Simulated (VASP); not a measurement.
# TaSnO3 (Pm-3m) in VASP: single point with PBEsol

Aim: the single point of TaSnO3 with PBEsol.

Program: VASP 6.6.1. These are calculated values, not measurements. Logs are shortened: lines on timing, memory, paths and dates and some standing lists are left out, and cuts for length are marked.

## (1) The cell of the first run

It takes space group Pm-3m (No. 221, cubic). The conventional cell has a = 4.068 Å, b = 4.068 Å, c = 4.068 Å, α = 90.00°, β = 90.00°, γ = 90.00°. Within 2.7 Å of Ta (site symmetry m-3m) lie 6 O at 2.03 Å. Within 3.8 Å of Sn (site symmetry m-3m) lie 12 O at 2.88 Å and 8 Ta at 3.52 Å. O (site symmetry 4/mmm) has 2 Ta at 2.03 Å within 2.7 Å.

## (2) Single point, PBEsol

Contents of INCAR:

```
ALGO     = Normal         # electronic algorithm
EDIFF    = 1E-7           # SCF threshold, eV
ENCUT    = 520            # plane-wave cutoff, eV
GGA      = PS             # functional
ISIF     = 2              # what is computed and relaxed
ISMEAR   = 0              # smearing method
LASPH    = True           # aspherical terms in the spheres
LCHARG   = False          # write CHGCAR
LREAL    = False          # projectors in reciprocal space
LWAVE    = False          # write WAVECAR
NBANDS   = 30             # bands
NELM     = 100            # most SCF steps
PREC     = Accurate       # precision mode
SIGMA    = 0.1            # smearing width, eV
```

Contents of KPOINTS:

```
k-points
0
Gamma
  10 10 10
```

Contents of POSCAR:

```
TaSnO3
1.0
    4.0678039349      0.0000000000      0.0000000000
    0.0000000000      4.0678039349      0.0000000000
    0.0000000000      0.0000000000      4.0678039349
Ta Sn O
1 1 3
Direct
    0.5000000000      0.5000000000      0.5000000000
    0.0000000000      0.0000000000      0.0000000000
    0.0000000000      0.5000000000      0.5000000000
    0.5000000000      0.0000000000      0.5000000000
    0.5000000000      0.5000000000      0.0000000000
```

Potentials or basis: VASP PAW PBE potentials, release 64 (Ta_pv, Sn_d, O).

Run with:

```
$ cat potpaw_PBE.64/Ta_pv/POTCAR potpaw_PBE.64/Sn_d/POTCAR potpaw_PBE.64/O/POTCAR > POTCAR
$ mpirun -np 1 vasp_std > vasp.out
```

OUTCAR:

```text
EDIFF = 1E-7
   ENCUT = 520
   GGA = PS
   ISIF = 2
   ISMEAR = 0
   LASPH = True
   LREAL = False
   NELM = 100
   PREC = Accurate

 ion  position               nearest neighbor table
   1  0.500  0.500  0.500-   3 2.03   4 2.03   5 2.03   5 2.03   4 2.03   3 2.03   2 3.52   2 3.52
                             2 3.52   2 3.52   2 3.52   2 3.52   2 3.52   2 3.52
   2  0.000  0.000  0.000-   1 3.52   1 3.52   1 3.52   1 3.52   1 3.52   1 3.52   1 3.52   1 3.52

   3  0.000  0.500  0.500-   1 2.03   1 2.03
   4  0.500  0.000  0.500-   1 2.03   1 2.03
   5  0.500  0.500  0.000-   1 2.03   1 2.03

  LATTYP: Found a simple cubic cell.
 ALAT       =     4.0678039349

  Lattice vectors:

 A1 = (   4.0678039349,   0.0000000000,   0.0000000000)
 A2 = (   0.0000000000,   4.0678039349,   0.0000000000)
 A3 = (   0.0000000000,   0.0000000000,   4.0678039349)

Analysis of symmetry for initial positions (statically):
=====================================================================
 Subroutine PRICEL returns:
 Original cell was already a primitive cell.

 Routine SETGRP: Setting up the symmetry group for a
 simple cubic supercell.

 Subroutine GETGRP returns: Found 48 space group operations
 (whereof 48 operations were pure point group operations)
 out of a pool of 48 trial point group operations.

The static configuration has the point symmetry O_h .

Analysis of symmetry for dynamics (positions and initial velocities):
=====================================================================
 Subroutine PRICEL returns:
 Original cell was already a primitive cell.

 Routine SETGRP: Setting up the symmetry group for a
 simple cubic supercell.

 Subroutine GETGRP returns: Found 48 space group operations
 (whereof 48 operations were pure point group operations)
 out of a pool of 48 trial point group operations.

The dynamic configuration has the point symmetry O_h .

 Subroutine INISYM returns: Found 48 space group operations
 (whereof 48 operations are pure point group operations),
 and found     1 'primitive' translations

----------------------------------------------------------------------------------------

                                     Primitive cell

  volume of cell :      67.3101

[... 92 lines left out ...]
   ENCUT  =  520.0 eV  38.22 Ry    6.18 a.u.   7.56  7.56  7.56*2*pi/ulx,y,z
   NELM   =    100;   NELMIN=  2; NELMDL= -5     # of ELM steps
   EDIFF  = 0.1E-06   stopping-criterion for ELM
   LREAL  =      F    real-space projection
   EDIFFG = 0.1E-05   stopping-criterion for IOM
   NSW    =      0    number of steps for IOM
   IBRION =     -1    ionic relax: 0-MD 1-quasi-New 2-CG
   NFREE  =      0    steps in history (QN), initial steepest desc. (CG)
   ISIF   =      2    stress and relaxation
   ISYM   =      2    0-nonsym 1-usesym 2-fastsym
   POTIM  = 0.5000    time-step for ionic-motion
   TEBEG  =    0.0;   TEEND  =   0.0 temperature during run
   PSTRESS=    0.0 pullay stress
   NELECT =      43.0000    total number of electrons
   NUPDOWN=      -1.0000    fix difference up-down
   EMIN   =  10.00;   EMAX   =-10.00  energy-range for DOS
   EFERMI =   0.00;   METHOD = LEGACY
   ISMEAR =     0;   SIGMA  =   0.10  broadening in eV -4-tet -1-fermi 0-gaus
   EFERMI_NEDOS =   21; number of points for ismear=-14 and -15
   IALGO  =     38    algorithm
   IMIX   =      4    mixing-type and parameters
     AMIX     =   0.40;   BMIX     =  1.00
     AMIX_MAG =   1.60;   BMIX_MAG =  1.00
  volume/ion in A,a.u.               =      13.46        90.85
  Fermi-wavevector in a.u.,A,eV,Ry     =   1.409952  2.664423 27.047898  1.987964
  Thomas-Fermi vector in A             =   2.531955
   LORBIT       =      0    0 simple, 1 ext, 2 COOP (PROOUT), +10 PAW based schemes
   GGA     = PS    functional components
   LHFCALC =     F    Hartree Fock is set to
   AEXX    =    0.0000 exact exchange contribution
   IVDW    =     0    specifies the selected vdW correction
   LEPSILON=     F    determine dielectric tensor
   LRPA    =     F    only Hartree local field effects (RPA)
 non-spin polarized calculation
 Gauss-broadening in eV      SIGMA  =   0.10
  energy-cutoff  :      520.00
  volume of cell :       67.31
 maximum number of plane-waves:      1856
   NGX = 15   NGY = 15   NGZ = 15

 number of electron      42.9999983 magnetization

 Free energy of the ion-electron system (eV)
  ---------------------------------------------------
  ext. energy  EPLUGINS =         0.00000000
  ---------------------------------------------------
  free energy    TOTEN  =       -42.45390475 eV

  energy without entropy =      -42.44615809  energy(sigma->0) =      -42.45003142

 E-fermi :   7.5021     XC(G=0): -11.5382

 val. band max:        7.4752777653   @ k =   0.5000   0.1000   0.1000
 cond. band min:       7.5638052663   @ k =   0.2000   0.2000   0.2000
 fundamental gap:      0.0885275009
 Fermi energy:         7.5020825663

 k-point     1 :       0.0000    0.0000    0.0000
  band No.  band energies     occupation
      1     -29.0966      2.00000
      2     -29.0966      2.00000
      3     -29.0966      2.00000
      4     -15.4219      2.00000
      5     -15.4219      2.00000
      6     -15.3855      2.00000
[... 781 lines left out ...]
     29      13.1473      0.00000
     30      14.8515      0.00000

 [... further k-points ...]

------------------------ aborting loop because EDIFF is reached ----------------------------------------

  FORCE on cell =-STRESS in cart. coord.  units (eV):
  Direction    XX          YY          ZZ          XY          YZ          ZX
  --------------------------------------------------------------------------------------
  -------------------------------------------------------------------------------------
  Total       -2.4185574     -2.4185574     -2.4185574      0.0000000      0.0000000      0.0000000
  in kB      -57.5687691    -57.5687691    -57.5687691      0.0000000      0.0000000      0.0000000
  external PRESSURE =     -57.5687691 kB  Pullay stress =       0.0000000 kB

 VOLUME and BASIS-vectors are now :
 -----------------------------------------------------------------------------
  energy-cutoff  :      520.00
  volume of cell :       67.31
      direct lattice vectors                 reciprocal lattice vectors
     4.067803935  0.000000000  0.000000000     0.245832891  0.000000000  0.000000000
     0.000000000  4.067803935  0.000000000     0.000000000  0.245832891  0.000000000
     0.000000000  0.000000000  4.067803935     0.000000000  0.000000000  0.245832891

 POSITION                                       TOTAL-FORCE (eV/Angst)
 -----------------------------------------------------------------------------------
      2.03390      2.03390      2.03390         0.000000      0.000000      0.000000
      0.00000      0.00000      0.00000         0.000000      0.000000      0.000000
      0.00000      2.03390      2.03390         0.000000      0.000000      0.000000
      2.03390      0.00000      2.03390         0.000000      0.000000      0.000000
      2.03390      2.03390      0.00000         0.000000      0.000000      0.000000
 -----------------------------------------------------------------------------------
    total drift:                                0.000000      0.000000     -0.000000

  FREE ENERGIE OF THE ION-ELECTRON SYSTEM (eV)
  ---------------------------------------------------
  free  energy   TOTEN  =       -42.4539047541 eV

  energy  without entropy=      -42.4461580913  energy(sigma->0) =      -42.45003142
```

OSZICAR:

```text
N       E                     dE             d eps       ncg     rms          rms(c)
DAV:   1     0.469815095231E+03    0.46982E+03   -0.21792E+04  3542   0.187E+03
DAV:   2     0.920938971554E+01   -0.46061E+03   -0.43708E+03  3694   0.544E+02
DAV:   3    -0.467593552537E+02   -0.55969E+02   -0.54609E+02  3922   0.158E+02
DAV:   4    -0.490693206726E+02   -0.23100E+01   -0.22959E+01  3940   0.339E+01
DAV:   5    -0.491254701241E+02   -0.56149E-01   -0.56129E-01  4308   0.556E+00    0.298E+01
DAV:   6    -0.431377022167E+02    0.59878E+01   -0.34118E+01  4146   0.400E+01    0.114E+01
DAV:   7    -0.425646898748E+02    0.57301E+00   -0.40199E+00  3774   0.119E+01    0.989E+00
DAV:   8    -0.424560352163E+02    0.10865E+00   -0.37057E-01  3930   0.465E+00    0.521E-01
DAV:   9    -0.424539869930E+02    0.20482E-02   -0.25887E-02  4082   0.102E+00    0.227E-01
DAV:  10    -0.424539267922E+02    0.60201E-04   -0.38964E-03  4112   0.637E-01    0.189E-01
DAV:  11    -0.424539060472E+02    0.20745E-04   -0.19766E-04  3916   0.119E-01    0.278E-02
DAV:  12    -0.424539051129E+02    0.93436E-06   -0.59206E-05  4312   0.678E-02    0.125E-02
DAV:  13    -0.424539054471E+02   -0.33422E-06   -0.42592E-06  3980   0.162E-02    0.398E-03
DAV:  14    -0.424539047667E+02    0.68043E-06   -0.63259E-07  3872   0.649E-03    0.936E-04
DAV:  15    -0.424539047541E+02    0.12520E-07   -0.48487E-08  2256   0.158E-03
   1 F= -.42453905E+02 E0= -.42450031E+02  d E =-.774666E-02
```

It took 2.7 min on 1 thread of Intel Xeon 8259CL, shared host; peak memory 0.25 GiB.

What came out:

* Free energy: -42.4539 eV
* Pressure: -5.8 GPa
* Band gap on the k mesh: zero (an odd number of electrons rules out a gap without spin polarisation)

Levels at points of the mesh, in eV from the Fermi level:
| k point | band 18 | band 19 | band 20 | band 21 | band 22 | band 23 | band 24 | band 25 |
| --- | --- | --- | --- | --- | --- | --- | --- | --- |
| (0.00, 0.00, 0.00) | -4.59 | -4.27 | -4.27 | -4.27 | -0.77 | -0.77 | -0.77 | 3.31 |
| (0.50, 0.00, 0.00) | -4.93 | -4.26 | -4.26 | -2.82 | -0.80 | -0.68 | 1.47 | 1.47 |
| (0.50, 0.50, 0.00) | -6.01 | -5.04 | -4.08 | -3.57 | 1.16 | 1.27 | 1.27 | 1.78 |
| (0.50, 0.50, 0.50) | -7.04 | -3.57 | -3.57 | -3.57 | 2.29 | 2.29 | 2.29 | 3.30 |

Caveat: the cell stands under tension; the PAW data sets were made with another functional, which shifts forces and pressure a little; spin-orbit coupling is left out, which moves the levels of the heavy elements; an odd number of electrons without spin polarisation forces a metal; a magnetic or distorted state may lie lower.
